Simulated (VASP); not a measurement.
# TiFe (Pm-3m) in VASP: further runs

TiFe is run at these levels: LDA, PBEsol, BLYP; tasks: single point.

Everything below comes from runs of VASP 6.6.1. Logs are shortened: lines on timing, memory, paths and dates and some standing lists are left out, and cuts for length are marked.

### 1 The cell of the first run

It takes space group Pm-3m (No. 221, cubic). Conventional cell: a = 2.976 Å, b = 2.976 Å, c = 2.976 Å, α = 90.00°, β = 90.00°, γ = 90.00°. Ti (site symmetry m-3m) has 8 Fe at 2.58 Å and 6 Ti at 2.98 Å within 3.4 Å. Fe (site symmetry m-3m) has 8 Ti at 2.58 Å and 6 Fe at 2.98 Å within 3.4 Å.

### 2 Single point, LDA, collinear spin, ferromagnetic start

INCAR reads:

```
SYSTEM = TiFe
PREC = Accurate
ENCUT = 520
EDIFF = 1E-7
ISMEAR = -1
SIGMA = 0.1
LREAL = .False.
LASPH = .True.
NELM = 150
ALGO = Normal
ISIF = 2
LWAVE = .False.
LCHARG = .True.
ISPIN = 2
MAGMOM = 0 4.5
LORBIT = 11
LMAXMIX = 4
LELF = .True.
LVHAR = .True.
NBANDS = 21
```

KPOINTS reads:

```
regular mesh
0
Gamma
  10 10 10
  0 0 0
```

POSCAR reads:

```
TiFe
1.0
    2.9760000000      0.0000000000      0.0000000000
    0.0000000000      2.9760000000      0.0000000000
    0.0000000000      0.0000000000      2.9760000000
Ti Fe
1 1
Direct
    0.5000000000      0.5000000000      0.5000000000
    0.0000000000      0.0000000000      0.0000000000
```

Potentials or basis: VASP PAW LDA potentials, release 64 (Ti_sv, Fe).

Command:

```bash
$ cat potpaw_LDA.64/Ti_sv/POTCAR potpaw_LDA.64/Fe/POTCAR > POTCAR
$ mpirun -np 1 vasp_std > vasp.out
```

OUTCAR:

```text
SYSTEM = TiFe
   PREC = Accurate
   ENCUT = 520
   EDIFF = 1E-7
   ISMEAR = -1
   LREAL = .False.
   LASPH = .True.
   NELM = 150
   ISIF = 2
   ISPIN = 2
   LORBIT = 11

 ion  position               nearest neighbor table
   1  0.500  0.500  0.500-   2 2.58   2 2.58   2 2.58   2 2.58   2 2.58   2 2.58   2 2.58   2 2.58

   2  0.000  0.000  0.000-   1 2.58   1 2.58   1 2.58   1 2.58   1 2.58   1 2.58   1 2.58   1 2.58

  LATTYP: Found a simple cubic cell.
 ALAT       =     2.9760000000

  Lattice vectors:

 A1 = (   2.9760000000,   0.0000000000,   0.0000000000)
 A2 = (   0.0000000000,   2.9760000000,   0.0000000000)
 A3 = (   0.0000000000,   0.0000000000,   2.9760000000)

Analysis of symmetry for initial positions (statically):
=====================================================================
 Subroutine PRICEL returns:
 Original cell was already a primitive cell.

 Routine SETGRP: Setting up the symmetry group for a
 simple cubic supercell.

 Subroutine GETGRP returns: Found 48 space group operations
 (whereof 48 operations were pure point group operations)
 out of a pool of 48 trial point group operations.

The static configuration has the point symmetry O_h .

Analysis of symmetry for dynamics (positions and initial velocities):
=====================================================================
 Subroutine PRICEL returns:
 Original cell was already a primitive cell.

 Routine SETGRP: Setting up the symmetry group for a
 simple cubic supercell.

 Subroutine GETGRP returns: Found 48 space group operations
 (whereof 48 operations were pure point group operations)
 out of a pool of 48 trial point group operations.

The dynamic configuration has the point symmetry O_h .

Analysis of structural, dynamic, and magnetic symmetry:
=====================================================================
 Subroutine PRICEL returns:
 Original cell was already a primitive cell.

 Routine SETGRP: Setting up the symmetry group for a
 simple cubic supercell.

 Subroutine GETGRP returns: Found 48 space group operations
 (whereof 48 operations were pure point group operations)
 out of a pool of 48 trial point group operations.

The overall configuration has the point symmetry O_h .

 Subroutine INISYM returns: Found 48 space group operations
 (whereof 48 operations are pure point group operations),
 and found     1 'primitive' translations

----------------------------------------------------------------------------------------

                                     Primitive cell

  volume of cell :      26.3572

  direct lattice vectors                    reciprocal lattice vectors
     2.976000000  0.000000000  0.000000000     0.336021505  0.000000000  0.000000000
     0.000000000  2.976000000  0.000000000     0.000000000  0.336021505  0.000000000
     0.000000000  0.000000000  2.976000000     0.000000000  0.000000000  0.336021505

  length of vectors
     2.976000000  2.976000000  2.976000000     0.336021505  0.336021505  0.336021505

  position of ions in fractional coordinates (direct lattice)
     0.500000000  0.500000000  0.500000000
     0.000000000  0.000000000  0.000000000

  ion indices of the primitive-cell ions
   primitive index   ion index
                 1           1
                 2           2

----------------------------------------------------------------------------------------

 KPOINTS: regular mesh

Automatic generation of k-mesh.
 Grid dimensions read from file:
 generate k-points for:   10   10   10

 Generating k-lattice:

  Cartesian coordinates                     Fractional coordinates (reciprocal lattice)
     0.033602151  0.000000000  0.000000000     0.100000000  0.000000000  0.000000000
     0.000000000  0.033602151  0.000000000     0.000000000  0.100000000  0.000000000
     0.000000000  0.000000000  0.033602151     0.000000000  0.000000000  0.100000000

  Length of vectors
     0.033602151  0.033602151  0.033602151

  Shift w.r.t. Gamma in fractional coordinates (k-lattice)
     0.000000000  0.000000000  0.000000000

 Subroutine IBZKPT returns following result:
 ===========================================

 Found     56 irreducible k-points:

 Following reciprocal coordinates:
            Coordinates               Weight
  0.000000  0.000000  0.000000      1.000000
  0.100000  0.000000  0.000000      6.000000
  0.200000  0.000000  0.000000      6.000000
  0.300000  0.000000  0.000000      6.000000
  0.400000  0.000000  0.000000      6.000000
  0.500000  0.000000  0.000000      3.000000
[... 16 lines left out ...]
  0.200000  0.100000  0.100000     24.000000
  0.300000  0.100000  0.100000     24.000000
 [... further k-points ...]
   k-points           NKPTS =     56   k-points in BZ     NKDIM =     56   number of bands    NBANDS=     21
   number of dos      NEDOS =    301   number of ions     NIONS =      2
   total plane-waves  NPLWV =  13824
   dimension x,y,z NGX =    24 NGY =   24 NGZ =   24
   dimension x,y,z NGXF=    48 NGYF=   48 NGZF=   48
   ions per type =               1   1
   NGX,Y,Z   is equivalent  to a cutoff of  13.41, 13.41, 13.41 a.u.
   NGXF,Y,Z  is equivalent  to a cutoff of  26.81, 26.81, 26.81 a.u.
 SYSTEM =  TiFe
   PREC   = accura    normal or accurate (medium, high low for compatibility)
   ISTART =      0    job   : 0-new  1-cont  2-samecut
   ICHARG =      2    charge: 1-file 2-atom 10-const
   ISPIN  =      2    spin polarized calculation?
   LNONCOLLINEAR =      F non collinear calculations
   LSORBIT =      F    spin-orbit coupling
   LASPH  =      T    aspherical Exc in radial PAW
   ENCUT  =  520.0 eV  38.22 Ry    6.18 a.u.   5.53  5.53  5.53*2*pi/ulx,y,z
   NELM   =    150;   NELMIN=  2; NELMDL= -5     # of ELM steps
   EDIFF  = 0.1E-06   stopping-criterion for ELM
   LREAL  =      F    real-space projection
   EDIFFG = 0.1E-05   stopping-criterion for IOM
   NSW    =      0    number of steps for IOM
   IBRION =     -1    ionic relax: 0-MD 1-quasi-New 2-CG
   NFREE  =      0    steps in history (QN), initial steepest desc. (CG)
   ISIF   =      2    stress and relaxation
   ISYM   =      2    0-nonsym 1-usesym 2-fastsym
   POTIM  = 0.5000    time-step for ionic-motion
   TEBEG  =    0.0;   TEEND  =   0.0 temperature during run
   PSTRESS=    0.0 pullay stress
   NELECT =      20.0000    total number of electrons
   NUPDOWN=      -1.0000    fix difference up-down
   EMIN   =  10.00;   EMAX   =-10.00  energy-range for DOS
   EFERMI =   0.00;   METHOD = LEGACY
   ISMEAR =    -1;   SIGMA  =   0.10  broadening in eV -4-tet -1-fermi 0-gaus
   EFERMI_NEDOS =   21; number of points for ismear=-14 and -15
   IALGO  =     38    algorithm
   IMIX   =      4    mixing-type and parameters
     AMIX     =   0.40;   BMIX     =  1.00
     AMIX_MAG =   1.60;   BMIX_MAG =  1.00
  volume/ion in A,a.u.               =      13.18        88.93
  Fermi-wavevector in a.u.,A,eV,Ry     =   1.493202  2.821743 30.336261  2.229652
  Thomas-Fermi vector in A             =   2.605633
   LORBIT       =     11    0 simple, 1 ext, 2 COOP (PROOUT), +10 PAW based schemes
   GGA     = CA    functional components
   LHFCALC =     F    Hartree Fock is set to
   AEXX    =    0.0000 exact exchange contribution
   IVDW    =     0    specifies the selected vdW correction
   LEPSILON=     F    determine dielectric tensor
   LRPA    =     F    only Hartree local field effects (RPA)
 spin polarized calculation
  energy-cutoff  :      520.00
  volume of cell :       26.36
 maximum number of plane-waves:       739
 NGX is ok and might be reduce to    24
   NGX = 11   NGY = 11   NGZ = 11

 number of electron      19.9999999 magnetization      -0.0000208

 number of electron      19.9999999 magnetization       0.0000194

 Free energy of the ion-electron system (eV)
  ---------------------------------------------------
  ext. energy  EPLUGINS =         0.00000000
  ---------------------------------------------------
  free energy    TOTEN  =       -18.79408667 eV

  energy without entropy =      -18.76716355  energy(sigma->0) =      -18.78062511

 E-fermi :   7.9501     XC(G=0): -12.9292

 val. band max:        7.8216005035   @ k =   0.5000   0.1000   0.0000
 cond. band min:       7.9940897839   @ k =   0.5000   0.5000   0.0000
 fundamental gap:      0.1724892804
 Fermi energy:         7.9500905897

 spin component 1

 k-point     1 :       0.0000    0.0000    0.0000
  band No.  band energies     occupation
      1     -48.2401      1.00000
      2     -24.7118      1.00000
      3     -24.7118      1.00000
      4     -24.7118      1.00000
      5       0.6944      1.00000
      6       4.3663      1.00000
[... 13 lines left out ...]
     20      24.1234      0.00000
     21      28.4446      0.00000
[... 529 lines left out ...]
 k-point    24 :       0.3000    0.1000    0.1000
  band No.  band energies     occupation
      1     -48.2106      1.00000
      2     -24.9169      1.00000
      3     -24.7248      1.00000
      4     -24.7234      1.00000
      5       2.6800      1.00000
      6       5.1548      1.00000
[... 13 lines left out ...]
     20      26.2567      0.00000
     21      26.5071      0.00000

 [... further k-points ...]

 spin component 2

 k-point     1 :       0.0000    0.0000    0.0000
  band No.  band energies     occupation
      1     -48.2399      1.00000
      2     -24.7116      1.00000
      3     -24.7116      1.00000
      4     -24.7116      1.00000
      5       0.6945      1.00000
      6       4.3663      1.00000
[... 13 lines left out ...]
     20      24.1235      0.00000
     21      28.4446      0.00000
[... 529 lines left out ...]
 k-point    24 :       0.3000    0.1000    0.1000
  band No.  band energies     occupation
      1     -48.2103      1.00000
      2     -24.9167      1.00000
      3     -24.7246      1.00000
      4     -24.7232      1.00000
      5       2.6801      1.00000
      6       5.1548      1.00000
[... 13 lines left out ...]
     20      26.2568      0.00000
     21      26.5071      0.00000

 [... further k-points ...]
[... 5 lines left out ...]
  --------------------------------------------------------------------------------------
  -------------------------------------------------------------------------------------
  Total       -2.8484379     -2.8484379     -2.8484379      0.0000000      0.0000000     -0.0000000
  in kB     -173.1484276   -173.1484276   -173.1484276      0.0000000      0.0000000     -0.0000000
  external PRESSURE =    -173.1484276 kB  Pullay stress =       0.0000000 kB

 VOLUME and BASIS-vectors are now :
 -----------------------------------------------------------------------------
  energy-cutoff  :      520.00
  volume of cell :       26.36
      direct lattice vectors                 reciprocal lattice vectors
     2.976000000  0.000000000  0.000000000     0.336021505  0.000000000  0.000000000
     0.000000000  2.976000000  0.000000000     0.000000000  0.336021505  0.000000000
     0.000000000  0.000000000  2.976000000     0.000000000  0.000000000  0.336021505

 POSITION                                       TOTAL-FORCE (eV/Angst)
 -----------------------------------------------------------------------------------
      1.48800      1.48800      1.48800         0.000000      0.000000      0.000000
      0.00000      0.00000      0.00000         0.000000      0.000000      0.000000
 -----------------------------------------------------------------------------------
    total drift:                                0.000000      0.000000     -0.000000

  FREE ENERGIE OF THE ION-ELECTRON SYSTEM (eV)
  ---------------------------------------------------
  free  energy   TOTEN  =       -18.7940866699 eV

  energy  without entropy=      -18.7671635525  energy(sigma->0) =      -18.78062511

 total charge

# of ion       s       p       d       tot
------------------------------------------
    1        2.260   6.190   1.900  10.350
    2        0.504   0.462   6.383   7.350
--------------------------------------------------
tot          2.764   6.652   8.284  17.700

 magnetization (x)

# of ion       s       p       d       tot
------------------------------------------
    1        0.000   0.000   0.000   0.000
    2       -0.000   0.000  -0.000  -0.000
--------------------------------------------------
tot          0.000   0.000  -0.000  -0.000
```

Wall time 89 s (1 thread of Oxide Virtual Turin-like, shared host); peak memory 0.13 GiB.

Results:

| Quantity | Value |
| --- | --- |
| Free energy | -18.7941 eV |
| Pressure | -17.3 GPa |
| Band gap on the k mesh | zero (filled and empty bands overlap) |
| Net moment | 0.00 μB per cell |
| Valence electrons inside the program's atomic spheres | Ti 10.35; Fe 7.35 |

Caveat: the cell stands under tension; the moments typed at the start vanished in this run.

[end of part 1 of 2]

The gap in the log of VASP goes by the Fermi energy; the results here count the filled bands.